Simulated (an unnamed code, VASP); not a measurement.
**Al2O3 (Corundum) in two plane-wave programs**

Aim: how closely do two programs agree when they are given the same cell, functional and k mesh? The cell is taken from a series of runs on this material, whose earlier steps may have relaxed, scaled, displaced or heated it; both programs get it as it stands.

Main program and level: unnamed code; plane waves, with VASP 6.6.1 beside it; PBE.

## Step 1: The starting structure

It takes space group R-3c (No. 167, trigonal). The conventional cell has a = 4.760 Å, b = 4.760 Å, c = 12.931 Å, α = 90.00°, β = 90.00°, γ = 120.00°. Al has 6 O at 1.85 to 1.97 Å nearest. O has 4 Al at 1.85 to 1.97 Å nearest. Farther neighbours and most contacts between anions are not listed.

As a file:

```cif
data_structure
_symmetry_space_group_name_H-M 'P 1'
_symmetry_Int_Tables_number 1
_cell_length_a 5.1119
_cell_length_b 5.1119
_cell_length_c 5.1119
_cell_angle_alpha 55.501
_cell_angle_beta 55.501
_cell_angle_gamma 55.501
_cell_volume 84.59
loop_
_atom_site_label
_atom_site_type_symbol
_atom_site_fract_x
_atom_site_fract_y
_atom_site_fract_z
_atom_site_occupancy
Al1 Al 0.35218 0.35218 0.35218 1
Al2 Al 0.14782 0.14782 0.14782 1
Al3 Al 0.64782 0.64782 0.64782 1
Al4 Al 0.85218 0.85218 0.85218 1
O5 O 0.55637 0.94363 0.25000 1
O6 O 0.25000 0.55637 0.94363 1
O7 O 0.94363 0.25000 0.55637 1
O8 O 0.44363 0.05637 0.75000 1
O9 O 0.75000 0.44363 0.05637 1
O10 O 0.05637 0.75000 0.44363 1
```

## Step 2: VASP: single point, PBE, pair 1

With cell and atoms fixed, the geometry can't cause a difference; cores, projectors, grids and the points listed under the comparison can.

Lines of VASP's logs that name or quote its potential files are left out.

Input file INCAR:

```
SYSTEM = Al2O3
PREC = Accurate
ENCUT = 600
EDIFF = 1E-06
NELM = 120
ISMEAR = -1
SIGMA = 0.02
LREAL = .FALSE.
ALGO = Normal
GGA = PE
NBANDS = 34
LORBIT = 11
LWAVE = .FALSE.
LCHARG = .FALSE.
ISIF = 2
LASPH = .TRUE.
GGA_COMPAT = .FALSE.
EFERMI = MIDGAP
KPAR = 2
```

Input file POSCAR:

```
Al2O3
1.0
    2.3802500000      1.3742379782      4.3102073334
   -2.3802500000      1.3742379782      4.3102073334
    0.0000000000     -2.7484759565      4.3102073334
Al O
4 6
Direct
    0.3521823677      0.3521823677      0.3521823677
    0.1478176323      0.1478176323      0.1478176323
    0.6478176323      0.6478176323      0.6478176323
    0.8521823677      0.8521823677      0.8521823677
    0.5563711989      0.9436288011      0.2500000000
    0.2500000000      0.5563711989      0.9436288011
    0.9436288011      0.2500000000      0.5563711989
    0.4436288011      0.0563711989      0.7500000000
    0.7500000000      0.4436288011      0.0563711989
    0.0563711989      0.7500000000      0.4436288011
```

Input file KPOINTS:

```
Automatic mesh
0
Gamma
6 6 6
0 0 0
```

The projector-augmented-wave data sets are Al and O (PBE family, release 64).

Launch:

```
mpirun -np 2 vasp_std
```

Numbers of over 12 decimals in the logs are rounded to 6 here.

The program printed:

```text
[banner, memory and clock lines left out]
running    2 mpi-ranks, on    1 nodes
 distrk:  each k-point on    1 cores,    2 groups
 distr:  one band on    1 cores,    1 groups

 POSCAR found type information on POSCAR AlO
 POSCAR found :  2 types and      10 ions
 LDA part: xc-table for (Slater+PW92), standard interpolation
 POSCAR, INCAR and KPOINTS ok, starting setup
 FFT: planning ... GRIDC
 FFT: planning ... GRID_SOFT
 FFT: planning ... GRID
 WAVECAR not read
 entering main loop
       N       E                     dE             d eps       ncg     rms          rms(c)
DAV:   1     0.254777775187E+03    0.25478E+03   -0.27676E+04  2176   0.151E+03
DAV:   2    -0.686012365644E+02   -0.32338E+03   -0.31169E+03  2774   0.306E+02
DAV:   3    -0.827050338539E+02   -0.14104E+02   -0.14049E+02  2804   0.661E+01
DAV:   4    -0.828215003836E+02   -0.11647E+00   -0.11639E+00  2696   0.684E+00
DAV:   5    -0.828228910967E+02   -0.13907E-02   -0.13904E-02  2734   0.754E-01    0.176E+01
DAV:   6    -0.746906021706E+02    0.81323E+01   -0.29496E+01  2654   0.293E+01    0.601E+00
DAV:   7    -0.747288031245E+02   -0.38201E-01   -0.88432E-01  2644   0.472E+00    0.329E+00
DAV:   8    -0.747469787400E+02   -0.18176E-01   -0.85741E-02  2634   0.229E+00    0.688E-01
DAV:   9    -0.747509158823E+02   -0.39371E-02   -0.21626E-02  2806   0.816E-01    0.316E-01
DAV:  10    -0.747515510333E+02   -0.63515E-03   -0.77339E-04  2436   0.170E-01    0.737E-02
DAV:  11    -0.747515152159E+02    0.35817E-04   -0.36591E-04  2710   0.110E-01    0.231E-02
DAV:  12    -0.747515179626E+02   -0.27468E-05   -0.20837E-05  2556   0.279E-02    0.562E-03
DAV:  13    -0.747515174914E+02    0.47127E-06   -0.33072E-06  2596   0.102E-02
   1 F= -.74751517E+02 E0= -.74751517E+02  d E =0.000000E+00
```

Hardware: 2 MPI ranks of Intel Xeon 6975P-C (Granite Rapids), shared host.

Parts of OUTCAR (step 2):

```text
ion  position               nearest neighbor table
   1  0.352  0.352  0.352-   9 1.85  10 1.85   8 1.85   7 1.97   5 1.97   6 1.97   2 2.64   3 2.79
                             3 2.79   3 2.79   2 3.21   2 3.21   2 3.21
   2  0.148  0.148  0.148-  10 1.85   9 1.85   8 1.85   6 1.97   5 1.97   7 1.97   1 2.64   4 2.79
                             4 2.79   4 2.79   1 3.21   1 3.21   1 3.21
   3  0.648  0.648  0.648-   6 1.85   7 1.85   5 1.85  10 1.97   8 1.97   9 1.97   4 2.64   1 2.79
                             1 2.79   1 2.79   4 3.21   4 3.21   4 3.21
   4  0.852  0.852  0.852-   7 1.85   6 1.85   5 1.85   9 1.97   8 1.97  10 1.97   3 2.64   2 2.79
                             2 2.79   2 2.79   3 3.21   3 3.21   3 3.21
   5  0.556  0.944  0.250-   3 1.85   4 1.85   1 1.97   2 1.97
   6  0.250  0.556  0.944-   3 1.85   4 1.85   2 1.97   1 1.97
   7  0.944  0.250  0.556-   4 1.85   3 1.85   1 1.97   2 1.97
   8  0.444  0.056  0.750-   1 1.85   2 1.85   3 1.97   4 1.97
   9  0.750  0.444  0.056-   1 1.85   2 1.85   4 1.97   3 1.97
  10  0.056  0.750  0.444-   2 1.85   1 1.85   3 1.97   4 1.97

  LATTYP: Found a trigonal (rhomboedric) cell.
 ALAT       =     5.1119475095
 COS(alpha) =     0.5663869225

 Subroutine GETGRP returns: Found 12 space group operations
 (whereof  6 operations were pure point group operations)

The static configuration has the point symmetry S_6 .
 The point group associated with its full space group is D_3d.

 Found     32 irreducible k-points:

   k-points           NKPTS =     32   k-points in BZ     NKDIM =     32   number of bands    NBANDS=     34

   dimension x,y,z NGX =    42 NGY =   42 NGZ =   42
   dimension x,y,z NGXF=    84 NGYF=   84 NGZF=   84

   ENCUT  =  600.0 eV  44.10 Ry    6.64 a.u.  10.21 10.21 10.21*2*pi/ulx,y,z

   NELECT =      48.0000    total number of electrons

 k-points in reciprocal lattice and weights: Automatic mesh
   0.00000000  0.00000000  0.00000000       0.005
   0.16666667  0.00000000 -0.00000000       0.028
   0.33333333  0.00000000 -0.00000000       0.028
   0.50000000  0.00000000  0.00000000       0.014
   0.16666667  0.16666667 -0.00000000       0.028
   0.33333333  0.16666667  0.00000000       0.056
   0.50000000  0.16666667 -0.00000000       0.056
  -0.33333333  0.16666667  0.00000000       0.056
  -0.16666667  0.16666667  0.00000000       0.028
[...]
-0.33333333  0.50000000  0.33333333       0.028
   0.50000000  0.50000000  0.50000000       0.005

 average (electrostatic) potential at core
       1 -71.3765       2 -71.3765       3 -71.3765       4 -71.3765       5 -66.9868
       6 -66.9868       7 -66.9868       8 -66.9868       9 -66.9868      10 -66.9868

 E-fermi :   9.3465

 k-point     1 :       0.0000    0.0000    0.0000
  band No.  band energies     occupation
    ...
     20       5.6895      2.00000
     21       5.6895      2.00000
     22       6.1370      2.00000
     23       6.1370      2.00000
     24       6.2236      2.00000
     25      12.4695      0.00000
     26      15.3308      0.00000
     27      17.0138      0.00000
     28      17.8246      0.00000
     29      17.8246      0.00000
    ...

 k-point     2 :       0.1667    0.0000   -0.0000
  band No.  band energies     occupation
    ...
     20       5.3078      2.00000
     21       5.5086      2.00000
     22       5.8506      2.00000
     23       6.1000      2.00000
     24       6.1653      2.00000
     25      13.0995      0.00000
     26      15.8414      0.00000
     27      16.5871      0.00000
     28      17.4098      0.00000
     29      17.5419      0.00000
    ...

 k-point     3 :       0.3333    0.0000   -0.0000
  band No.  band energies     occupation
    ...
     20       4.8458      2.00000
     21       5.3470      2.00000
     22       5.6498      2.00000
     23       5.9604      2.00000
     24       6.0241      2.00000
     25      14.4145      0.00000
     26      16.0653      0.00000
     27      16.3774      0.00000
     28      16.7866      0.00000
     29      17.1227      0.00000
    ...

  Total        4.0684886      4.0684886      4.7375859      0.0000000     -0.0000000      0.0000000
  in kB       77.0565833     77.0565833     89.7291896      0.0000000     -0.0000000      0.0000000
  external PRESSURE =      81.2807854 kB  Pullay stress =       0.0000000 kB

  energy-cutoff  :      600.00
  volume of cell :       84.59
      direct lattice vectors                 reciprocal lattice vectors
     2.380250000  1.374237978  4.310207333     0.210061968  0.121279334  0.077335800
    -2.380250000  1.374237978  4.310207333    -0.210061968  0.121279334  0.077335800
     0.000000000 -2.748475957  4.310207333     0.000000000 -0.242558668  0.077335800

 POSITION                                       TOTAL-FORCE (eV/Angst)
 -----------------------------------------------------------------------------------
      0.00000     -0.00000      4.55394        -0.000000     -0.000000      0.008830
      0.00000     -0.00000      1.91137        -0.000000      0.000000     -0.008830
      0.00000     -0.00000      8.37668        -0.000000      0.000000     -0.008830
      0.00000     -0.00000     11.01925        -0.000000     -0.000000      0.008830
     -0.92177      1.37424      7.54286         0.001844     -0.000000      0.000000
     -0.72924     -1.48540      7.54286        -0.000922      0.001597      0.000000
      1.65101      0.11116      7.54286        -0.000922     -0.001597      0.000000
      0.92177     -1.37424      5.38776        -0.001844     -0.000000      0.000000
      0.72924      1.48540      5.38776         0.000922     -0.001597      0.000000
     -1.65101     -0.11116      5.38776         0.000922      0.001597      0.000000
 -----------------------------------------------------------------------------------
    total drift:                               -0.000000     -0.000000      0.000000

  FREE ENERGIE OF THE ION-ELECTRON SYSTEM (eV)
  ---------------------------------------------------
  free  energy   TOTEN  =       -74.7515174914 eV

  energy  without entropy=      -74.7515174914  energy(sigma->0) =      -74.75151749

 total charge
# of ion       s       p       d       tot
------------------------------------------
    1        0.312   0.405   0.000   0.717
    2        0.312   0.405   0.000   0.717
    3        0.312   0.405   0.000   0.717
    4        0.312   0.405   0.000   0.717
    5        1.545   3.652   0.000   5.196
    6        1.545   3.652   0.000   5.196
    7        1.545   3.652   0.000   5.196
    8        1.545   3.652   0.000   5.196
    9        1.545   3.652   0.000   5.196
   10        1.545   3.652   0.000   5.196
--------------------------------------------------
tot         10.517  23.530   0.000  34.047

[... 3 further parts left out ...]
```

The run ends at a pressure of 8.13 GPa, with forces up to 0.0088 eV/Å.

## Step 3: unnamed code: single point, PBE, pair 1

The unnamed code runs on its PAW soft_1 files.

The same cell, functional, mesh and smearing now go to the unnamed code, which takes its cutoff from its data sets.

Input file input.yaml:

```yaml
crystal:
  lattice:
    - [2.38025, 1.3742379782, 4.3102073334]
    - [-2.38025, 1.3742379782, 4.3102073334]
    - [0.0, -2.7484759565, 4.3102073334]
  atoms:
    - { symbol: Al, position: [0.3521823677, 0.3521823677, 0.3521823677] }
    - { symbol: Al, position: [0.1478176323, 0.1478176323, 0.1478176323] }
    - { symbol: Al, position: [0.6478176323, 0.6478176323, 0.6478176323] }
    - { symbol: Al, position: [0.8521823677, 0.8521823677, 0.8521823677] }
    - { symbol: O, position: [0.5563711989, 0.9436288011, 0.25] }
    - { symbol: O, position: [0.25, 0.5563711989, 0.9436288011] }
    - { symbol: O, position: [0.9436288011, 0.25, 0.5563711989] }
    - { symbol: O, position: [0.4436288011, 0.0563711989, 0.75] }
    - { symbol: O, position: [0.75, 0.4436288011, 0.0563711989] }
    - { symbol: O, position: [0.0563711989, 0.75, 0.4436288011] }
kpoints:
  mp_grid: { grid: [6, 6, 6] }
  band_path:
    path:
      - [0.0, 0.0, 0.0]
      - [0.5, 0.5, 0.5]
      - [0.76623952, 0.23376048, 0.5]
      - [0.5, -0.23376048, 0.23376048]
      - [0.5, 0.0, 0.0]
      - [0.36688024, -0.36688024, 0.0]
      - [0.63311976, 0.0, 0.36688024]
      - [0.5, 0.0, 0.5]
    npoints: 1
hamiltonian:
  xc: pbe
  pseudopotentials: { kind: paw, paw: { folder: soft_1 } }
scf:
  occupations: { method: fermi_dirac, width: 0.02 }
  n_extra_bands: 7
output:
  eigenvalues: true
  forces: true
  stress: true
  write_density: true
  write_potential: true
  elf: true
  volumetric_format: npy
```

Launch:

```
dft run input.yaml --threads 3 --pin off --max-ram 92160MiB --backend cuda --events-out ev --progress --plain --runs-dir out --devices 1 --max-vram 13GiB
```

The program printed:

```text
scf.n_extra_bands = 7 over 24 filled bands (N_el = 48.0): the run solves 31 bands
GPUs: using 1 of 1 available (devices: 1).
Engine: dft, x86_64-unknown-linux-gnu
Pseudopotentials: kind: paw
Pseudopotential: Al, paw, valence charge 3, recommended cutoff 420 eV (normal), soft_1/Al.paw
Pseudopotential: O, paw, valence charge 6, recommended cutoff 420 eV (normal), soft_1/O.paw
Functional definition: PBE
  parameter kappa = 0.804
  parameter beta = 0.066725
  exchange = pbe_x(kappa = kappa, mu = beta*pi^2/3)
  correlation = pbe_c(beta = beta)
device memory: the entry about to start is reckoned to put 1.6 GiB on a device that reports 37.0 GiB free (of which the cap on the GPU budget leaves the run 13.0 GiB)
GPU FFT provider: cuFFT
GPU libraries: cuBLAS 13.8.2, cuFFT 12.4.0, cuSOLVER 12.3.4
Crystal: 10 atoms, lattice volume = 84.593 Å³
Basis set: ecut = 420 eV, 1629 PW (Γ), exchange–correlation on 72×72×72 points (8 copies of the dense FFT grid, shifted against one another)
Bands: 31, of which v1, the nominal top of the filled ones, is band 24 counted from 1 (23 counted from 0)
Symmetry: 12 space group operations
Space group: R-3c (ITA 167), of the structure as read, at distance tolerance 4.4e-5 Å
k-points: 32 of 216
Non-local potential: Al, projectors of the file, l = 0: 2, l = 1: 2, l = 2: 1
Non-local potential: O, projectors of the file, l = 0: 2, l = 1: 2, l = 2: 1
PAW form: soft (Blöchl's): semilocal exchange-correlation on the pseudo side does not see the compensation charge
PAW one-centre angular grid: Al, 110 points (default); XC on 64 Gauss nodes
PAW one-centre angular grid: O, 110 points (default); XC on 64 Gauss nodes
Initial density: superposition of atomic densities (chi_scale 0.1, normalization cell, long waves kept (reshape's long-wave potential 0.00 eV rms))
Initial wavefunctions: pseudopotential atomic-orbital guess
GPU buffer pool allocated for 46656 grid points (all kernels)
GPU transforms: local potential and band sums: pruned to the plane-wave sphere, on 36×36×36
Functional: x = pbe(κ = 0.804, μ = 0.219515), c = pbe(β = 0.066725)
SCF iter   1: F=—  HF=-5573.291119 eV  |F-HF|=—  |Δ(HF+E_count)|=         —  Δρ=1.33e-1  dr2=1.38e1  ethr=3.10e-3  ⟨swp⟩=8.4  Hψ=5081  notcnv=0
preconditioner: auto → Resta (q_TF=auto, 2.482 Å⁻¹)  ε∞=3.5  [insulator: Δε(μ)=7.257 eV  Ē_g=17.830 eV  σ=0.020 eV  W_gap=1.00  n_scr=20 (ndim 8)  ℏωp=28.0 eV  f_vac=0.000  D(μ)=0.00/eV (n_scr^D=0)  ε∞_Penn≈3.5]
SCF iter   2: F=—  HF=-5569.679691 eV  |F-HF|=—  |Δ(HF+E_count)|=    3.61e0  Δρ=4.27e-2  dr2=8.11e-1  ethr=3.10e-3  ⟨swp⟩=3.4  Hψ=2410  notcnv=0  defer=32
SCF iter   3: F=—  HF=-5569.578440 eV  |F-HF|=—  |Δ(HF+E_count)|=   1.01e-1  Δρ=2.23e-2  dr2=2.25e-1  ethr=1.69e-3  ⟨swp⟩=1.9  Hψ=1016  notcnv=0  defer=32
SCF iter   4: F=—  HF=-5569.577922 eV  |F-HF|=—  |Δ(HF+E_count)|=   5.18e-4  Δρ=1.58e-3  dr2=1.45e-3  ethr=4.68e-4  ⟨swp⟩=3.2  Hψ=1846  notcnv=0  defer=32
SCF iter   5: F=—  HF=-5569.579300 eV  |F-HF|=—  |Δ(HF+E_count)|=   1.38e-3  Δρ=4.25e-4  dr2=1.38e-4  ethr=3.03e-6  ⟨swp⟩=2.2  Hψ=1872  notcnv=0  defer=32
SCF iter   6: F=—  HF=-5569.579363 eV  |F-HF|=—  |Δ(HF+E_count)|=   6.39e-5  Δρ=6.89e-5  dr2=5.49e-6  ethr=2.88e-7  ⟨swp⟩=2.1  Hψ=1590  notcnv=0  defer=32
SCF iter   7: F=—  HF=-5569.579519 eV  |F-HF|=—  |Δ(HF+E_count)|=   1.55e-4  Δρ=1.88e-5  dr2=2.71e-7  ethr=1.14e-8  ⟨swp⟩=2.2  Hψ=1654  notcnv=0  defer=33
SCF iter   8: F=-5569.579519 eV  HF=-5569.579519 eV  |F-HF|=8.62e-10  |Δ(HF+E_count)|=   3.76e-8  Δρ=1.21e-6  dr2=1.17e-9  ethr=2.08e-10  ⟨swp⟩=16.9  Hψ=7470  notcnv=0
SCF 1 converged in 8 iterations: F = -5569.579519 eV  dr2 = 1.17e-9
  greatest PAW one-centre occupation: 0.858 electrons in one spin orbital (limit 2), on the O atom at site 8 (counted from 0), in its partial waves of l = 0
device memory: the entry about to start is reckoned to put 1.5 GiB on a device that reports 46.5 GiB free (of which the cap on the GPU budget leaves the run 13.0 GiB)
NSCF: frozen V_eff on 8 k-points
SCF converged after 8 iterations
Free energy (F): -5569.579519 eV
Harris-Foulkes:  -5569.579519 eV  (|F-HF|=8.62e-10)
Internal energy: -5569.579519 eV  (E = F + TS)
E sigma→0 (E₀):  -5569.579519 eV
Fermi energy:    10.931015 eV
--- Per-component energies (eV) ---
  E_band       = 67.610717
  E_kinetic    = 1143.664967
  E_local      = -1957.785934  (includes V_loc(G=0)·N_el)
  E_nonlocal   = 351.721447
  E_hartree    = 745.790399
  E_xc         = -592.791314
  E_vxc        = -681.825126  (∫ρ·V_xc dr)
  E_paw        = -2858.610167  (= ΣΔE_a)
  E_vpaw       = -279.750104  (= ΣTr[D̂ρ^β])
  E_aug_tail   = 0.004748  (compensation charges beyond the density's cutoff)
  E_ewald      = -2401.573665
  E_smearing   = -0.000000  (= −TS)
  E_closure    = -0.000000  (closes the sum)
  Σ components = -5569.579519   (vs F -5569.579519, Δ=0.00e0)
--- Forces (eV/Å), atoms counted from 1 ---
  atom   1  Al    -0.00000000     0.00000000    -0.00009347
  atom   2  Al    -0.00000000    -0.00000000     0.00009347
  atom   3  Al     0.00000000    -0.00000000     0.00009347
  atom   4  Al     0.00000000     0.00000000    -0.00009347
  atom   5  O      0.00023767     0.00000000     0.00000000
  atom   6  O     -0.00011883     0.00020583     0.00000000
  atom   7  O     -0.00011883    -0.00020583    -0.00000000
  atom   8  O     -0.00023767    -0.00000000    -0.00000000
  atom   9  O      0.00011883    -0.00020583    -0.00000000
  atom  10  O      0.00011883     0.00020583     0.00000000
  max |Σ_I F_I| component: 6.34e-18 eV/Å
--- Stress (GPa, compression-positive) ---
        8.060422      -0.000000      -0.000000
       -0.000000       8.060422      -0.000000
       -0.000000      -0.000000       9.345112
  P = ⅓ Tr σ = 8.4887 GPa (84.887 kbar)
--- Band table (eV; the first three rows and the last of 32) ---
  k-point 0: bands = [... 20 lower, 7.2672, 7.7163, 7.7163, 7.8034, 14.0509, 16.9374, 18.6225, 19.4289, ... 3 higher]
  k-point 1: bands = [... 20 lower, 7.0873, 7.4283, 7.6788, 7.7440, 14.6802, 17.4445, 18.1957, 18.9964, ... 3 higher]
  k-point 2: bands = [... 20 lower, 6.9264, 7.2278, 7.5389, 7.6022, 15.9949, 17.6726, 17.9734, 18.3757, ... 3 higher]
  k-point 31: bands = [... 20 lower, 7.3738, 7.3738, 7.3738, 7.3738, 16.4881, 16.4881, 18.9445, 18.9445, ... 3 higher]
```

Run time: 6.3 s. Hardware: 1 × NVIDIA H100 80GB HBM3 (shared by up to 6 runs) with 3 threads of AMD EPYC 7R13 (Zen 3), shared host; peak memory 0.92 GiB.

Reading the cycles: dr2 is the Hartree energy of the density residual (eV), the measure of convergence; HF is the Harris–Foulkes estimate of the energy, which meets the free energy F at convergence.

## Step 4: Side by side

Known differences besides the potentials themselves: the cutoff is 420 eV in the unnamed code and 600 eV in VASP. Total energies have different zeros and are not compared.

Compared:

| quantity | unnamed code | VASP | difference |
| --- | --- | --- | --- |
| pressure (GPa) | 8.49 | 8.13 | +0.36 |
| gap on the k mesh (eV) | 6.248 | 6.246 | +0.002 |

The largest component of a force difference here is 9 meV/Å. A gap on the mesh is an upper bound, since the band edges may lie between its points.

(Part 1 of 2 ends here.)

[Lines on the potential files, build, host, timing and source positions are cut from VASP's logs without a mark.]

[Logs are printed without paths, hosts, clocks, repeated set-up lines and the standing remarks that a program may print on its own settings, such as how far it seeks lower states.]

[Hosts, paths, dates, database ids (printed as entryN), source tags and the programs' standing remarks are cut or masked in the printed files.]

[VASP runs that did not converge can be left out without a line of their own.]
